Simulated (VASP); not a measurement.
# BPd2 (Pnnm) in VASP: notebook

Runs on BPd2. Level: r2SCAN. Tasks: single point.

Program: VASP 6.6.1. These are calculated values, not measurements. Logs are shortened: lines on timing, memory, paths and dates and some standing lists are left out, and cuts for length are marked.

### 1 The cell of the first run

The structure is orthorhombic, space group Pnnm (No. 58). Conventional cell: a = 4.724 Å, b = 5.129 Å, c = 3.149 Å, α = 90.00°, β = 90.00°, γ = 90.00°. B (site symmetry 2/m) has 6 Pd at 2.11 to 2.14 Å within 2.8 Å. Pd (site symmetry m) has 3 B at 2.11 to 2.14 Å and 12 Pd at 2.81 to 3.15 Å within 3.2 Å.

### 2 Single point, r2SCAN

Input file POSCAR:

```
BPd2
1.0
    4.7235412127      0.0000000000      0.0000000000
    0.0000000000      5.1289257434      0.0000000000
    0.0000000000      0.0000000000      3.1491872619
B Pd
2 4
Direct
    0.0000000000      0.0000000000      0.0000000000
    0.5000000000      0.5000000000      0.5000000000
    0.2553071514      0.3437074688      0.0000000000
    0.7446928486      0.6562925312      0.0000000000
    0.7553071514      0.1562925312      0.5000000000
    0.2446928486      0.8437074688      0.5000000000
```

Input file INCAR.step1:

```
SYSTEM = BPd2
PREC = Accurate
ENCUT = 520
ISMEAR = -1
SIGMA = 0.1
LREAL = .False.
LASPH = .True.
NELM = 100
NBANDS = 32
GGA = PE
ALGO = Normal
EDIFF = 1E-4
LWAVE = .True.
LCHARG = .False.
```

Input file INCAR.step2:

```
SYSTEM = BPd2
PREC = Accurate
ENCUT = 520
EDIFF = 1E-7
ISMEAR = -1
SIGMA = 0.1
LREAL = .False.
LASPH = .True.
NELM = 100
ALGO = Normal
ISIF = 2
LWAVE = .False.
LCHARG = .False.
METAGGA = R2SCAN
LMIXTAU = .True.
NBANDS = 32
ISTART = 1
```

Input file KPOINTS:

```
Automatic mesh
0
Gamma
  6 5 9
  0 0 0
```

Potentials or basis: VASP PAW PBE potentials, release 64 (B, Pd).

Command:

```sh
$ cat potpaw_PBE.64/B/POTCAR potpaw_PBE.64/Pd/POTCAR > POTCAR
$ cp INCAR.step1 INCAR
$ mpirun -np 1 vasp_std > vasp.out
$ cp INCAR.step2 INCAR
$ mpirun -np 1 vasp_std > vasp.out
```

OUTCAR:

```text
SYSTEM = BPd2
   PREC = Accurate
   ENCUT = 520
   EDIFF = 1E-7
   ISMEAR = -1
   LREAL = .False.
   LASPH = .True.
   NELM = 100
   ISIF = 2
   METAGGA = R2SCAN
   ISTART = 1

 ion  position               nearest neighbor table
   1  0.000  0.000  0.000-   5 2.11   6 2.11   5 2.11   6 2.11   3 2.14   4 2.14
   2  0.500  0.500  0.500-   3 2.11   4 2.11   3 2.11   4 2.11   5 2.14   6 2.14
   3  0.255  0.344  0.000-   2 2.11   2 2.11   1 2.14   4 2.81   4 2.90   5 3.00   5 3.00   5 3.00
                             5 3.00   6 3.01   6 3.01   6 3.01   6 3.01
   4  0.745  0.656  0.000-   2 2.11   2 2.11   1 2.14   3 2.81   3 2.90   6 3.00   6 3.00   6 3.00
                             6 3.00   5 3.01   5 3.01   5 3.01   5 3.01
   5  0.755  0.156  0.500-   1 2.11   1 2.11   2 2.14   6 2.81   6 2.90   3 3.00   3 3.00   3 3.00
                             3 3.00   4 3.01   4 3.01   4 3.01   4 3.01
   6  0.245  0.844  0.500-   1 2.11   1 2.11   2 2.14   5 2.81   5 2.90   4 3.00   4 3.00   4 3.00
                             4 3.00   3 3.01   3 3.01   3 3.01   3 3.01

  LATTYP: Found a simple orthorhombic cell.
 ALAT       =     3.1491872619
 B/A-ratio  =     1.4999238914
 C/A-ratio  =     1.6286506063

  Lattice vectors:

 A1 = (   0.0000000000,   0.0000000000,   3.1491872619)
 A2 = (   4.7235412127,   0.0000000000,   0.0000000000)
 A3 = (   0.0000000000,   5.1289257434,   0.0000000000)

Analysis of symmetry for initial positions (statically):
=====================================================================
 Subroutine PRICEL returns:
 Original cell was already a primitive cell.

 Routine SETGRP: Setting up the symmetry group for a
 simple orthorhombic supercell.

 Subroutine GETGRP returns: Found  8 space group operations
 (whereof  4 operations were pure point group operations)
 out of a pool of  8 trial point group operations.

The static configuration has the point symmetry C_2h.
 The point group associated with its full space group is D_2h.

Analysis of symmetry for dynamics (positions and initial velocities):
=====================================================================
 Subroutine PRICEL returns:
 Original cell was already a primitive cell.

 Routine SETGRP: Setting up the symmetry group for a
 simple orthorhombic supercell.

 Subroutine GETGRP returns: Found  8 space group operations
 (whereof  4 operations were pure point group operations)
 out of a pool of  8 trial point group operations.

The dynamic configuration has the point symmetry C_2h.
 The point group associated with its full space group is D_2h.

 Subroutine INISYM returns: Found  8 space group operations
 (whereof  4 operations are pure point group operations),
 and found     1 'primitive' translations

----------------------------------------------------------------------------------------

                                     Primitive cell

  volume of cell :      76.2944

  direct lattice vectors                    reciprocal lattice vectors
     4.723541213  0.000000000  0.000000000     0.211705573  0.000000000  0.000000000
     0.000000000  5.128925743  0.000000000     0.000000000  0.194972602  0.000000000
     0.000000000  0.000000000  3.149187262     0.000000000  0.000000000  0.317542247

  length of vectors
     4.723541213  5.128925743  3.149187262     0.211705573  0.194972602  0.317542247

  position of ions in fractional coordinates (direct lattice)
     0.000000000  0.000000000  0.000000000
     0.500000000  0.500000000  0.500000000
     0.255307151  0.343707469  0.000000000
     0.744692849  0.656292531  0.000000000
     0.755307151  0.156292531  0.500000000
     0.244692849  0.843707469  0.500000000

  ion indices of the primitive-cell ions
   primitive index   ion index
                 1           1
                 2           2
                 3           3
                 4           4
                 5           5
                 6           6

----------------------------------------------------------------------------------------

 KPOINTS: Automatic mesh

Automatic generation of k-mesh.
 Grid dimensions read from file:
 generate k-points for:    6    5    9

 Generating k-lattice:

  Cartesian coordinates                     Fractional coordinates (reciprocal lattice)
     0.035284262  0.000000000  0.000000000     0.166666667  0.000000000  0.000000000
     0.000000000  0.038994520  0.000000000     0.000000000  0.200000000  0.000000000
     0.000000000  0.000000000  0.035282472     0.000000000  0.000000000  0.111111111

  Length of vectors
     0.035284262  0.038994520  0.035282472

  Shift w.r.t. Gamma in fractional coordinates (k-lattice)
     0.000000000  0.000000000  0.000000000

 Subroutine IBZKPT returns following result:
 ===========================================

 Found     60 irreducible k-points:

 Following reciprocal coordinates:
            Coordinates               Weight
  0.000000  0.000000  0.000000      1.000000
  0.166667  0.000000  0.000000      2.000000
  0.333333  0.000000  0.000000      2.000000
  0.500000  0.000000  0.000000      1.000000
  0.000000  0.200000  0.000000      2.000000
  0.166667  0.200000  0.000000      4.000000
[... 16 lines left out ...]
  0.333333  0.400000  0.111111      8.000000
  0.500000  0.400000  0.111111      4.000000
 [... further k-points ...]
   k-points           NKPTS =     60   k-points in BZ     NKDIM =     60   number of bands    NBANDS=     32
   number of dos      NEDOS =    301   number of ions     NIONS =      6
   total plane-waves  NPLWV =  34560
   dimension x,y,z NGX =    36 NGY =   40 NGZ =   24
   dimension x,y,z NGXF=    72 NGYF=   80 NGZF=   48
   ions per type =               2   4
   NGX,Y,Z   is equivalent  to a cutoff of  12.67, 12.97, 12.67 a.u.
   NGXF,Y,Z  is equivalent  to a cutoff of  25.34, 25.93, 25.34 a.u.
 SYSTEM =  BPd2
   PREC   = accura    normal or accurate (medium, high low for compatibility)
   ISTART =      1    job   : 0-new  1-cont  2-samecut
   ICHARG =      0    charge: 1-file 2-atom 10-const
   ISPIN  =      1    spin polarized calculation?
   LNONCOLLINEAR =      F non collinear calculations
   LSORBIT =      F    spin-orbit coupling
   LASPH  =      T    aspherical Exc in radial PAW
   ENCUT  =  520.0 eV  38.22 Ry    6.18 a.u.   8.78  9.54  5.86*2*pi/ulx,y,z
   NELM   =    100;   NELMIN=  2; NELMDL=  0     # of ELM steps
   EDIFF  = 0.1E-06   stopping-criterion for ELM
   LREAL  =      F    real-space projection
   EDIFFG = 0.1E-05   stopping-criterion for IOM
   NSW    =      0    number of steps for IOM
   IBRION =     -1    ionic relax: 0-MD 1-quasi-New 2-CG
   NFREE  =      0    steps in history (QN), initial steepest desc. (CG)
   ISIF   =      2    stress and relaxation
   ISYM   =      2    0-nonsym 1-usesym 2-fastsym
   POTIM  = 0.5000    time-step for ionic-motion
   TEBEG  =    0.0;   TEEND  =   0.0 temperature during run
   PSTRESS=    0.0 pullay stress
   NELECT =      46.0000    total number of electrons
   NUPDOWN=      -1.0000    fix difference up-down
   EMIN   =  10.00;   EMAX   =-10.00  energy-range for DOS
   EFERMI =   0.00;   METHOD = LEGACY
   ISMEAR =    -1;   SIGMA  =   0.10  broadening in eV -4-tet -1-fermi 0-gaus
   EFERMI_NEDOS =   21; number of points for ismear=-14 and -15
   IALGO  =     38    algorithm
   IMIX   =      4    mixing-type and parameters
     AMIX     =   0.40;   BMIX     =  1.00
     AMIX_MAG =   1.60;   BMIX_MAG =  1.00
  volume/ion in A,a.u.               =      12.72        85.81
  Fermi-wavevector in a.u.,A,eV,Ry     =   1.383025  2.613538 26.024640  1.912757
  Thomas-Fermi vector in A             =   2.507661
   LORBIT       =      0    0 simple, 1 ext, 2 COOP (PROOUT), +10 PAW based schemes
   METAGGA = R2SCAN    functional components
   LHFCALC =     F    Hartree Fock is set to
   AEXX    =    0.0000 exact exchange contribution
   IVDW    =     0    specifies the selected vdW correction
   LEPSILON=     F    determine dielectric tensor
   LRPA    =     F    only Hartree local field effects (RPA)
 non-spin polarized calculation
  energy-cutoff  :      520.00
  volume of cell :       76.29
 maximum number of plane-waves:      2080
 NGX is ok and might be reduce to    36
   NGX = 17   NGY = 19   NGZ = 11

 number of electron      45.9999996 magnetization

 Free energy of the ion-electron system (eV)
  ---------------------------------------------------
  ext. energy  EPLUGINS =         0.00000000
  ---------------------------------------------------
  free energy    TOTEN  =      -108.20195067 eV

  energy without entropy =     -108.14833792  energy(sigma->0) =     -108.17514430

 E-fermi :   9.1506     XC(G=0): -13.5545

 val. band max:        9.1325040823   @ k =   0.1667   0.0000   0.1111
 cond. band min:       9.1660100523   @ k =   0.1667   0.4000   0.3333
 fundamental gap:      0.0335059700
 Fermi energy:         9.1506102550

 k-point     1 :       0.0000    0.0000    0.0000
  band No.  band energies     occupation
      1      -2.0111      2.00000
      2       0.6915      2.00000
      3       2.2142      2.00000
      4       2.6841      2.00000
      5       2.8113      2.00000
      6       3.6363      2.00000
[... 24 lines left out ...]
     31      18.0591      0.00000
     32      20.9259      0.00000

 k-point     2 :       0.1667    0.0000    0.0000
  band No.  band energies     occupation
      1      -1.8554      2.00000
      2       0.4508      2.00000
      3       2.3405      2.00000
      4       2.5805      2.00000
      5       2.9003      2.00000
      6       3.5181      2.00000
[... 24 lines left out ...]
     31      18.5719      0.00000
     32      20.6542      0.00000

 k-point     3 :       0.3333    0.0000    0.0000
  band No.  band energies     occupation
      1      -1.4196      2.00000
      2      -0.1164      2.00000
      3       2.5149      2.00000
      4       2.5645      2.00000
      5       3.1562      2.00000
      6       3.4077      2.00000
[... 24 lines left out ...]
     31      19.3347      0.00000
     32      20.1586      0.00000

 k-point     4 :       0.5000    0.0000    0.0000
  band No.  band energies     occupation
      1      -0.7946      2.00000
      2      -0.7946      2.00000
      3       2.5920      2.00000
      4       2.5920      2.00000
      5       3.5540      2.00000
      6       3.5540      2.00000
[... 24 lines left out ...]
     31      19.5894      0.00000
     32      19.5894      0.00000

 k-point     5 :       0.0000    0.2000    0.0000
  band No.  band energies     occupation
      1      -1.7948      2.00000
      2       0.4032      2.00000
      3       2.4376      2.00000
      4       2.7100      2.00000
      5       2.9633      2.00000
      6       3.5207      2.00000
[... 584 lines left out ...]
     31      19.3573      0.00000
     32      19.5914      0.00000

 k-point    22 :       0.1667    0.4000    0.1111
  band No.  band energies     occupation
      1      -0.9737      2.00000
      2      -0.2745      2.00000
      3       2.9012      2.00000
      4       2.9246      2.00000
      5       3.2078      2.00000
      6       3.6564      2.00000
[... 24 lines left out ...]
     31      18.9475      0.00000
     32      19.2580      0.00000

 k-point    23 :       0.3333    0.4000    0.1111
  band No.  band energies     occupation
      1      -0.7511      2.00000
      2      -0.3372      2.00000
      3       2.9807      2.00000
      4       3.1105      2.00000
      5       3.2388      2.00000
      6       3.6324      2.00000
[... 24 lines left out ...]
     31      18.5205      0.00000
     32      18.7403      0.00000

 k-point    24 :       0.5000    0.4000    0.1111
  band No.  band energies     occupation
      1      -0.5022      2.00000
      2      -0.5022      2.00000
      3       3.0513      2.00000
      4       3.0513      2.00000
      5       3.5029      2.00000
      6       3.5029      2.00000
[... 24 lines left out ...]
     31      18.3625      0.00000
     32      18.3625      0.00000

 [... further k-points ...]
[... 5 lines left out ...]
  --------------------------------------------------------------------------------------
  -------------------------------------------------------------------------------------
  Total        0.1760807      0.1544133      0.1924863      0.0000000      0.0000000      0.0000000
  in kB        3.6976836      3.2426704      4.0422004      0.0000000      0.0000000      0.0000000
  external PRESSURE =       3.6608515 kB  Pullay stress =       0.0000000 kB

 VOLUME and BASIS-vectors are now :
 -----------------------------------------------------------------------------
  energy-cutoff  :      520.00
  volume of cell :       76.29
      direct lattice vectors                 reciprocal lattice vectors
     4.723541213  0.000000000  0.000000000     0.211705573  0.000000000  0.000000000
     0.000000000  5.128925743  0.000000000     0.000000000  0.194972602  0.000000000
     0.000000000  0.000000000  3.149187262     0.000000000  0.000000000  0.317542247

 POSITION                                       TOTAL-FORCE (eV/Angst)
 -----------------------------------------------------------------------------------
      0.00000      0.00000      0.00000         0.000000      0.000000      0.000000
      2.36177      2.56446      1.57459         0.000000      0.000000      0.000000
      1.20595      1.76285      0.00000        -0.002726      0.000081      0.000000
      3.51759      3.36608      0.00000         0.002726     -0.000081      0.000000
      3.56772      0.80161      1.57459        -0.002726     -0.000081      0.000000
      1.15582      4.32731      1.57459         0.002726      0.000081      0.000000
 -----------------------------------------------------------------------------------
    total drift:                                0.000000      0.000000     -0.000000

  FREE ENERGIE OF THE ION-ELECTRON SYSTEM (eV)
  ---------------------------------------------------
  free  energy   TOTEN  =      -108.2019506703 eV

  energy  without entropy=     -108.1483379242  energy(sigma->0) =     -108.17514430
```

Wall time 4.7 min (1 thread of AMD EPYC 9R45 (Zen 5), shared host); peak memory 0.24 GiB.

What came out:

- Free energy: -108.2020 eV
- Pressure: 0.4 GPa
- Band gap on the k mesh: zero (bands 23 and 24 overlap by 2.77 eV)

Forces in eV/Å, atoms in the order of the input:
```
B    0.000  0.000  0.000
B    0.000  0.000  0.000
Pd  -0.003  0.000  0.000
Pd   0.003  0.000  0.000
Pd  -0.003  0.000  0.000
Pd   0.003  0.000  0.000
```

Caveat: the PAW data sets were made with another functional, which shifts forces and pressure a little.

[end of part 1 of 2]

The gap in the log of VASP goes by the Fermi energy; the results here count the filled bands.